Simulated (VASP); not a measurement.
# SrVO3: phonons from a supercell, part 2 of 4

How does the lattice of SrVO3 vibrate? The start is a cell from a database of measured crystal structures.

VASP 6.6.1, plane waves and PAW; the level of theory is named at each step.

Still holding for the runs below: The cell holds one magnetic atom, so no antiferromagnetic order fits into it. Oxides and halides of V are often magnetic insulators, and a metal at this level, without U or exact exchange, may be an artefact.

So far. Step 2 (Relax the host): The run ended after 3 ionic steps, 0.008 eV below its first step, once forces and stress met EDIFFG = -0.02. The relaxed cell has a = 3.821 Å (conventional setting).

## (3) Tight relaxation

Level of this step: PBEsol, spin-polarised from a ferromagnetic start (one magnetic atom a cell); plane waves and PAW (Sr_sv, V_sv, O) (VASP).

Force constants are second derivatives, so residual forces and stress must first be far smaller than in an ordinary relaxation. Smearing, mesh and cutoff differ from the relaxation before, which can move the cell too.

Contents of INCAR:

```
SYSTEM = SrVO3
PREC = Accurate
ENCUT = 480
EDIFF = 1E-08
NELM = 120
ISMEAR = 1
SIGMA = 0.2
LREAL = .FALSE.
ALGO = Fast
GGA = PS
NBANDS = 31
ISPIN = 2
MAGMOM = 0 2 0 0 0
LASPH = .TRUE.
LMAXMIX = 4
LORBIT = 11
LWAVE = .FALSE.
LCHARG = .FALSE.
KPAR = 4
IBRION = 1
NSW = 30
ISIF = 3
EDIFFG = -0.002
POTIM = 0.4
```

Contents of POSCAR:

```
SrVO3
1.0
    3.8211260995      0.0000000000      0.0000000000
    0.0000000000      3.8211260995      0.0000000000
    0.0000000000      0.0000000000      3.8211260995
Sr V O
1 1 3
Direct
    0.5000000000      0.5000000000      0.5000000000
    0.0000000000      0.0000000000      0.0000000000
    0.0000000000      0.0000000000      0.5000000000
    0.0000000000      0.5000000000      0.0000000000
    0.5000000000      0.0000000000      0.0000000000
```

Contents of KPOINTS:

```
Automatic mesh
0
Gamma
9 9 9
0 0 0
```

The projector-augmented-wave data sets are Sr_sv, V_sv and O (PBE family, release 64).

Command:

```bash
$ mpirun -np 4 vasp_std
```

The log of the run:

```text
[banner, memory and clock lines left out]
running    4 mpi-ranks, on    1 nodes
 distrk:  each k-point on    1 cores,    4 groups
 distr:  one band on    1 cores,    1 groups

 POSCAR found type information on POSCAR SrV O
 POSCAR found :  3 types and       5 ions
 [... a notice as in an earlier step ...]

 LDA part: xc-table for (Slater+PW92), standard interpolation
 POSCAR, INCAR and KPOINTS ok, starting setup
 FFT: planning ... GRIDC
 FFT: planning ... GRID_SOFT
 FFT: planning ... GRID
 WAVECAR not read
 entering main loop
       N       E                     dE             d eps       ncg     rms          rms(c)
DAV:   1     0.358055419942E+03    0.35806E+03   -0.20514E+04  4340   0.129E+03
DAV:   2    -0.284782976553E+02   -0.38653E+03   -0.37145E+03  5143   0.384E+02
DAV:   3    -0.501621102654E+02   -0.21684E+02   -0.21485E+02  5560   0.948E+01
DAV:   4    -0.508318072989E+02   -0.66970E+00   -0.66772E+00  6240   0.118E+01
DAV:   5    -0.508449290698E+02   -0.13122E-01   -0.13121E-01  5258   0.132E+00    0.415E+01
RMM:   6    -0.427469945581E+02    0.80979E+01   -0.33064E+01  4505   0.340E+01    0.168E+01
RMM:   7    -0.418878444366E+02    0.85915E+00   -0.44821E+00  4382   0.145E+01    0.166E+01
RMM:   8    -0.414273931288E+02    0.46045E+00   -0.12142E+00  4560   0.695E+00    0.401E+00
RMM:   9    -0.413806510587E+02    0.46742E-01   -0.16170E-01  4522   0.276E+00    0.155E+00
RMM:  10    -0.413814439869E+02   -0.79293E-03   -0.26308E-02  4939   0.931E-01    0.895E-01
RMM:  11    -0.413807939557E+02    0.65003E-03   -0.63345E-03  5254   0.405E-01    0.503E-01
RMM:  12    -0.413810647429E+02   -0.27079E-03   -0.34623E-03  5036   0.303E-01    0.139E-01
RMM:  13    -0.413810164712E+02    0.48272E-04   -0.10652E-03  5234   0.155E-01    0.637E-02
RMM:  14    -0.413810611431E+02   -0.44672E-04   -0.44170E-04  5578   0.780E-02    0.186E-02
RMM:  15    -0.413810816344E+02   -0.20491E-04   -0.17480E-04  5810   0.437E-02    0.657E-03
WARNING in EDDRMM: call to ZHEGV failed, returncode =   8  4     18
RMM:  16    -0.413810907919E+02   -0.91575E-05   -0.72290E-05  5943   0.259E-02    0.447E-03
RMM:  17    -0.413810947581E+02   -0.39662E-05   -0.31770E-05  5890   0.164E-02    0.310E-03
WARNING in EDDRMM: call to ZHEGV failed, returncode =   8  4     20
 num prob WARNING in EDDRMM: call to ZHEGV failed, returncode =   8  4     19
RMM:  18    -0.413810966167E+02   -0.18586E-05   -0.13893E-05  5999   0.103E-02    0.822E-04
 num prob  num prob WARNING in EDDRMM: call to ZHEGV failed, returncode =   8  4     19
RMM:  19    -0.413810974969E+02   -0.88016E-06   -0.65991E-06  5427   0.686E-03    0.120E-03
 num prob  num prob  num prob  num prob  num prob  num prob  num prob WARNING in EDDRMM: call to ZHEGV failed, returncode =   8  4     13
 num prob  num prob  num prob WARNING in EDDRMM: call to ZHEGV failed, returncode =   8  4     19
RMM:  20    -0.413810979245E+02   -0.42765E-06   -0.31678E-06  4867   0.461E-03    0.181E-04
 num prob WARNING in EDDRMM: call to ZHEGV failed, returncode =   8  4     12
WARNING in EDDRMM: call to ZHEGV failed, returncode =   6  3     17
 num prob  num prob  num prob  num prob  num prob  num prob RMM:  21    -0.413810981315E+02   -0.20698E-06   -0.15584E-06  4565   0.316E-03    0.138E-04
 num prob  num prob  num prob  num prob  num prob  num prob WARNING in EDDRMM: call to ZHEGV failed, returncode =   6  3     18
 num prob  num prob  num prob  num prob RMM:  22    -0.413810982376E+02   -0.10614E-06   -0.79874E-07  4187   0.223E-03    0.113E-04
 num prob  num prob  num prob WARNING in EDDRMM: call to ZHEGV failed, returncode =   8  4     17
 num prob  num prob  num prob WARNING in EDDRMM: call to ZHEGV failed, returncode =   8  4     19
 num prob  num prob  num prob  num prob  num prob RMM:  23    -0.413810983130E+02   -0.75354E-07   -0.40655E-07  3981   0.164E-03    0.158E-04
 num prob  num prob  num prob  num prob  num prob  num prob  num prob  num prob WARNING in EDDRMM: call to ZHEGV failed, returncode =   8  4     22
 num prob  num prob  num prob  num prob  num prob  num prob RMM:  24    -0.413810983222E+02   -0.92014E-08   -0.22342E-07  3664   0.121E-03    0.978E-05
 num prob  num prob  num prob  num prob WARNING in EDDRMM: call to ZHEGV failed, returncode =   8  4     14
 num prob  num prob  num prob  num prob  num prob  num prob  num prob  num prob  num prob  num prob  num prob  num prob RMM:  25    -0.413810983364E+02   -0.14180E-07   -0.11686E-07  3165   0.883E-04    0.760E-05
 num prob  num prob  num prob  num prob  num prob  num prob  num prob  num prob  num prob  num prob  num prob  num prob  num prob RMM:  26    -0.413810983494E+02   -0.13025E-07   -0.71048E-08  2827   0.680E-04    0.425E-05
 num prob  num prob  num prob  num prob  num prob  num prob  num prob  num prob  num prob  num prob  num prob  num prob  num prob  num prob RMM:  27    -0.413810983551E+02   -0.57380E-08   -0.38541E-08  2536   0.528E-04
   1 F= -.41381098E+02 E0= -.41381248E+02  d E =-.413811E+02  mag=     0.3325
 BRION: g(F)=  0.000E+00 g(S)=  0.393E-02
 bond charge predicted
       N       E                     dE             d eps       ncg     rms          rms(c)
DAV:   1    -0.414131798895E+02   -0.32082E-01   -0.72113E-01  5115   0.723E+00    0.213E+00
RMM:   2    -0.413873038038E+02    0.25876E-01   -0.73665E-02  4352   0.187E+00    0.690E-01
RMM:   3    -0.413842230886E+02    0.30807E-02   -0.26878E-02  4395   0.988E-01    0.549E-01
RMM:   4    -0.413817576217E+02    0.24655E-02   -0.64070E-03  4476   0.583E-01    0.150E-01
RMM:   5    -0.413816735424E+02    0.84079E-04   -0.13514E-03  4832   0.204E-01    0.996E-02
RMM:   6    -0.413817159409E+02   -0.42398E-04   -0.32515E-04  5406   0.871E-02    0.887E-02
RMM:   7    -0.413817433425E+02   -0.27402E-04   -0.96379E-05  5351   0.481E-02    0.457E-02
RMM:   8    -0.413817639397E+02   -0.20597E-04   -0.58870E-05  5361   0.376E-02    0.182E-02
RMM:   9    -0.413817654954E+02   -0.15558E-05   -0.34208E-05  5415   0.259E-02    0.829E-03
WARNING in EDDRMM: call to ZHEGV failed, returncode =   8  4     13
WARNING in EDDRMM: call to ZHEGV failed, returncode =   8  4     14
RMM:  10    -0.413817670194E+02   -0.15240E-05   -0.13142E-05  5528   0.142E-02    0.624E-03
WARNING in EDDRMM: call to ZHEGV failed, returncode =   8  4     18
WARNING in EDDRMM: call to ZHEGV failed, returncode =   8  4     15
RMM:  11    -0.413817679081E+02   -0.88869E-06   -0.52382E-06  5281   0.768E-03    0.509E-03
WARNING in EDDRMM: call to ZHEGV failed, returncode =   8  4     17
WARNING in EDDRMM: call to ZHEGV failed, returncode =   8  4     13
WARNING in EDDRMM: call to ZHEGV failed, returncode =   8  4     19
RMM:  12    -0.413817684755E+02   -0.56738E-06   -0.25192E-06  5259   0.539E-03    0.217E-03
 num prob WARNING in EDDRMM: call to ZHEGV failed, returncode =   8  4     18
 num prob RMM:  13    -0.413817687302E+02   -0.25474E-06   -0.12439E-06  4777   0.331E-03    0.115E-03
 num prob  num prob  num prob  num prob  num prob  num prob WARNING in EDDRMM: call to ZHEGV failed, returncode =   8  4     17
 num prob WARNING in EDDRMM: call to ZHEGV failed, returncode =   6  3     21
RMM:  14    -0.413817688643E+02   -0.13407E-06   -0.64395E-07  4201   0.219E-03    0.674E-04
 num prob  num prob  num prob RMM:  15    -0.413817690298E+02   -0.16551E-06   -0.35188E-07  4388   0.190E-03    0.859E-04
 num prob  num prob  num prob  num prob  num prob WARNING in EDDRMM: call to ZHEGV failed, returncode =   8  4     21
RMM:  16    -0.413817690054E+02    0.24453E-07   -0.18699E-07  3547   0.121E-03    0.444E-04
 num prob  num prob  num prob  num prob  num prob  num prob  num prob  num prob RMM:  17    -0.413817690110E+02   -0.56898E-08   -0.10027E-07  2792   0.755E-04    0.216E-04
 num prob  num prob  num prob  num prob  num prob  num prob  num prob  num prob  num prob RMM:  18    -0.413817690021E+02    0.89294E-08   -0.55549E-08  2759   0.598E-04
   2 F= -.41381769E+02 E0= -.41381836E+02  d E =-.670647E-03  mag=     0.3307
 BRION: g(F)=  0.121E-64 g(S)=  0.173E-02 retain N=  1 mean eig= 0.60
 eig:   0.602
 bond charge predicted
       N       E                     dE             d eps       ncg     rms          rms(c)
DAV:   1    -0.413872952695E+02   -0.55263E-02   -0.11471E-01  5089   0.289E+00    0.849E-01
RMM:   2    -0.413832625619E+02    0.40327E-02   -0.11822E-02  4351   0.749E-01    0.288E-01
RMM:   3    -0.413826817032E+02    0.58086E-03   -0.43382E-03  4393   0.399E-01    0.225E-01
RMM:   4    -0.413822923316E+02    0.38937E-03   -0.10477E-03  4479   0.234E-01    0.637E-02
RMM:   5    -0.413822760758E+02    0.16256E-04   -0.21811E-04  4842   0.819E-02    0.412E-02
RMM:   6    -0.413822822249E+02   -0.61491E-05   -0.51840E-05  5419   0.351E-02    0.368E-02
RMM:   7    -0.413822852848E+02   -0.30599E-05   -0.15793E-05  5290   0.203E-02    0.176E-02
RMM:   8    -0.413822855420E+02   -0.25715E-06   -0.10565E-05  5357   0.162E-02    0.746E-03
WARNING in EDDRMM: call to ZHEGV failed, returncode =   6  3     15
RMM:   9    -0.413822858067E+02   -0.26471E-06   -0.55490E-06  5439   0.105E-02    0.349E-03
RMM:  10    -0.413822862431E+02   -0.43636E-06   -0.20268E-06  5379   0.562E-03    0.270E-03
WARNING in EDDRMM: call to ZHEGV failed, returncode =   8  4     12
WARNING in EDDRMM: call to ZHEGV failed, returncode =   8  4     14
WARNING in EDDRMM: call to ZHEGV failed, returncode =   6  3     21
WARNING in EDDRMM: call to ZHEGV failed, returncode =   8  4     12
 num prob RMM:  11    -0.413822862446E+02   -0.15025E-08   -0.78667E-07  4898   0.309E-03    0.220E-03
RMM:  12    -0.413822861773E+02    0.67223E-07   -0.38872E-07  4685   0.222E-03    0.769E-04
 num prob  num prob  num prob  num prob  num prob  num prob  num prob  num prob  num prob  num prob  num prob  num prob  num prob  num prob RMM:  13    -0.413822861716E+02    0.57807E-08   -0.17884E-07  3667   0.128E-03    0.476E-04
WARNING in EDDRMM: call to ZHEGV failed, returncode =   8  4     17
 num prob  num prob  num prob  num prob  num prob  num prob  num prob  num prob  num prob RMM:  14    -0.413822861668E+02    0.47066E-08   -0.98504E-08  3220   0.869E-04
   3 F= -.41382286E+02 E0= -.41382387E+02  d E =-.517165E-03  mag=     0.3315
 BRION: g(F)=  0.721E-65 g(S)=  0.568E-07 retain N=  1 mean eig= 0.60
 eig:   0.598
 reached required accuracy - stopping structural energy minimisation
```

Wall time 51 s (4 MPI ranks of AMD EPYC 9R45, shared host); peak memory 0.87 GiB; 3.4 min of CPU time.

OUTCAR, selected parts (step 3):

```text
  LATTYP: Found a simple cubic cell.
 ALAT       =     3.8211260995

The static configuration has the point symmetry O_h .

 Found     35 irreducible k-points:

   k-points           NKPTS =     35   k-points in BZ     NKDIM =     35   number of bands    NBANDS=     31

   dimension x,y,z NGX =    28 NGY =   28 NGZ =   28
   dimension x,y,z NGXF=    56 NGYF=   56 NGZF=   56

   ENCUT  =  480.0 eV  35.28 Ry    5.94 a.u.   6.83  6.83  6.83*2*pi/ulx,y,z

   NELECT =      41.0000    total number of electrons

 E-fermi :   6.3917

 spin component 1
 k-point     1 :       0.0000    0.0000    0.0000
  band No.  band energies     occupation
    ...
     19       3.9327      1.00000
     20       3.9327      1.00000
     21       5.2145      1.00000
     22       5.2145      1.00000
     23       5.2145      1.00000
     24       7.6607     -0.00000
     25       7.6607     -0.00000
     26       9.8005     -0.00000
     27       9.8005     -0.00000
     28      11.1011      0.00000
    ...

 k-point     2 :       0.1111    0.0000    0.0000
  band No.  band energies     occupation
    ...
     19       3.8128      1.00000
     20       3.8128      1.00000
     21       5.2294      1.00000
     22       5.5752      1.00000
     23       5.5752      1.00000
     24       7.6651     -0.00000
     25       8.0926     -0.00000
     26      10.0241     -0.00000
     27      10.0456     -0.00000
     28      11.4049      0.00000
    ...

 k-point     3 :       0.2222    0.0000    0.0000
  band No.  band energies     occupation
    ...
     19       3.6550      1.00000
     20       3.6550      1.00000
     21       5.2678      1.00000
     22       6.2513      0.96058
     23       6.2513      0.96058
     24       7.6732     -0.00000
     25       8.9115     -0.00000
     26      10.6375      0.00000
     27      10.6601      0.00000
     28      12.2335      0.00000
    ...

 k-point     4 :       0.3333    0.0000    0.0000
  band No.  band energies     occupation
    ...
     17       2.0627      1.00000
     18       2.3126      1.00000
     19       3.5365      1.00000
     20       3.5365      1.00000
     21       5.3124      1.00000
     22       6.8671     -0.00197
     23       6.8671     -0.00197
     24       7.6796     -0.00000
     25       9.6168     -0.00000
     26      11.3635      0.00000
    ...

  Total       -0.0015658     -0.0015658     -0.0015658      0.0000000     -0.0000000      0.0000000
  in kB       -0.0452231     -0.0452231     -0.0452231      0.0000000     -0.0000000      0.0000000
  external PRESSURE =      -0.0452231 kB  Pullay stress =       0.0000000 kB

  energy-cutoff  :      480.00
  volume of cell :       55.47
      direct lattice vectors                 reciprocal lattice vectors
     3.813815421  0.000000000  0.000000000     0.262204614 -0.000000000  0.000000000
     0.000000000  3.813815421  0.000000000    -0.000000000  0.262204614  0.000000000
    -0.000000000 -0.000000000  3.813815421    -0.000000000 -0.000000000  0.262204614

 POSITION                                       TOTAL-FORCE (eV/Angst)
 -----------------------------------------------------------------------------------
      1.90691      1.90691      1.90691         0.000000     -0.000000      0.000000
     -0.00000     -0.00000     -0.00000        -0.000000      0.000000      0.000000
     -0.00000     -0.00000      1.90691        -0.000000     -0.000000      0.000000
      0.00000      1.90691      0.00000        -0.000000      0.000000      0.000000
      1.90691      0.00000      0.00000        -0.000000      0.000000      0.000000
 -----------------------------------------------------------------------------------
    total drift:                                0.000000      0.000000     -0.000000

  FREE ENERGIE OF THE ION-ELECTRON SYSTEM (eV)
  ---------------------------------------------------
  free  energy   TOTEN  =       -41.3822861668 eV

  energy  without entropy=      -41.3825880042  energy(sigma->0) =      -41.38238678

 total charge
# of ion       s       p       d       tot
------------------------------------------
    1        1.999   5.770   0.233   8.002
    2        2.297   6.374   2.999  11.670
    3        1.564   3.473   0.000   5.037
    4        1.564   3.473   0.000   5.037
    5        1.564   3.473   0.000   5.037
--------------------------------------------------
tot          8.989  22.563   3.232  34.784

 magnetization (x)
# of ion       s       p       d       tot
------------------------------------------
    1       -0.000  -0.000   0.001   0.001
    2        0.002   0.002   0.297   0.302
    3       -0.000   0.001   0.000   0.001
    4       -0.000   0.001   0.000   0.001
    5       -0.000   0.001   0.000   0.001
--------------------------------------------------
tot          0.001   0.006   0.298   0.306

[... 2 parts as in an earlier step ...]

[... 11 further parts left out ...]
```

CONTCAR:

```
SrVO3
   1.00000000000000
     3.8138154211995143    0.0000000000000000    0.0000000000000000
     0.0000000000000000    3.8138154211995143    0.0000000000000000
    -0.0000000000000000   -0.0000000000000000    3.8138154211995143
  Sr              V               O
     1     1     3
Direct
     0.5000000000000000    0.5000000000000000    0.5000000000000000
    -0.0000000000000000   -0.0000000000000000   -0.0000000000000000
    -0.0000000000000000    0.0000000000000000    0.5000000000000000
     0.0000000000000000    0.5000000000000000    0.0000000000000000
     0.5000000000000000   -0.0000000000000000   -0.0000000000000000
```

Relaxation path:

```tsv
step	energy less that of the first step (eV)	largest force (eV/Å)	pressure (GPa)	volume (Å³)
1	0.0000	0.0000	-1.18	55.79
2	-0.0007	0.0000	0.79	55.26
3	-0.0012	0.0000	0.00	55.47
```

```tsv
conventional cell, symmetrised	before	after	change
a (Å)	3.821	3.814	-0.2 %
b (Å)	3.821	3.814	-0.2 %
c (Å)	3.821	3.814	-0.2 %
volume (Å³/atom)	11.16	11.09	-0.6 %
```

Final coordinates:

```
Sr V O
1.0
     3.81382    0.00000    0.00000
     0.00000    3.81382    0.00000
     0.00000    0.00000    3.81382
Sr V O
1 1 3
Direct
  0.50000 0.50000 0.50000
  0.00000 0.00000 0.00000
  0.00000 0.00000 0.50000
  0.00000 0.50000 0.00000
  0.50000 0.00000 0.00000
```

This step gave:

```
electronic cycles                                 : 59
free energy (TOTEN)                               : -41.38 eV
energy at zero smearing                           : -41.38 eV
Fermi energy                                      : 6.392 eV
pressure                                          : -0.004522 GPa
moment of the cell, from the last line of the log : 0.3315 μB
```

Spin moment in the PAW sphere by atom:

```tsv
atom	spin moment in the PAW sphere (μB)
Sr1	0.001
V2	0.302
O3	0.001
O4	0.001
O5	0.001
```

The run ended after 3 ionic steps, 0.001 eV below its first step, once forces and stress met EDIFFG = -0.002.

(Continued in part 3 of 4.)

[Lines on the potential files, build, host, timing and source positions are cut from VASP's logs without a mark.]

[Logs are printed without paths, hosts, clocks, repeated set-up lines and the standing remarks that a program may print on its own settings, such as how far it seeks lower states.]

[Hosts, paths, dates, database ids (printed as entryN), source tags and the programs' standing remarks are cut or masked in the printed files.]

[Runs that stopped without an error message from VASP are left out.]
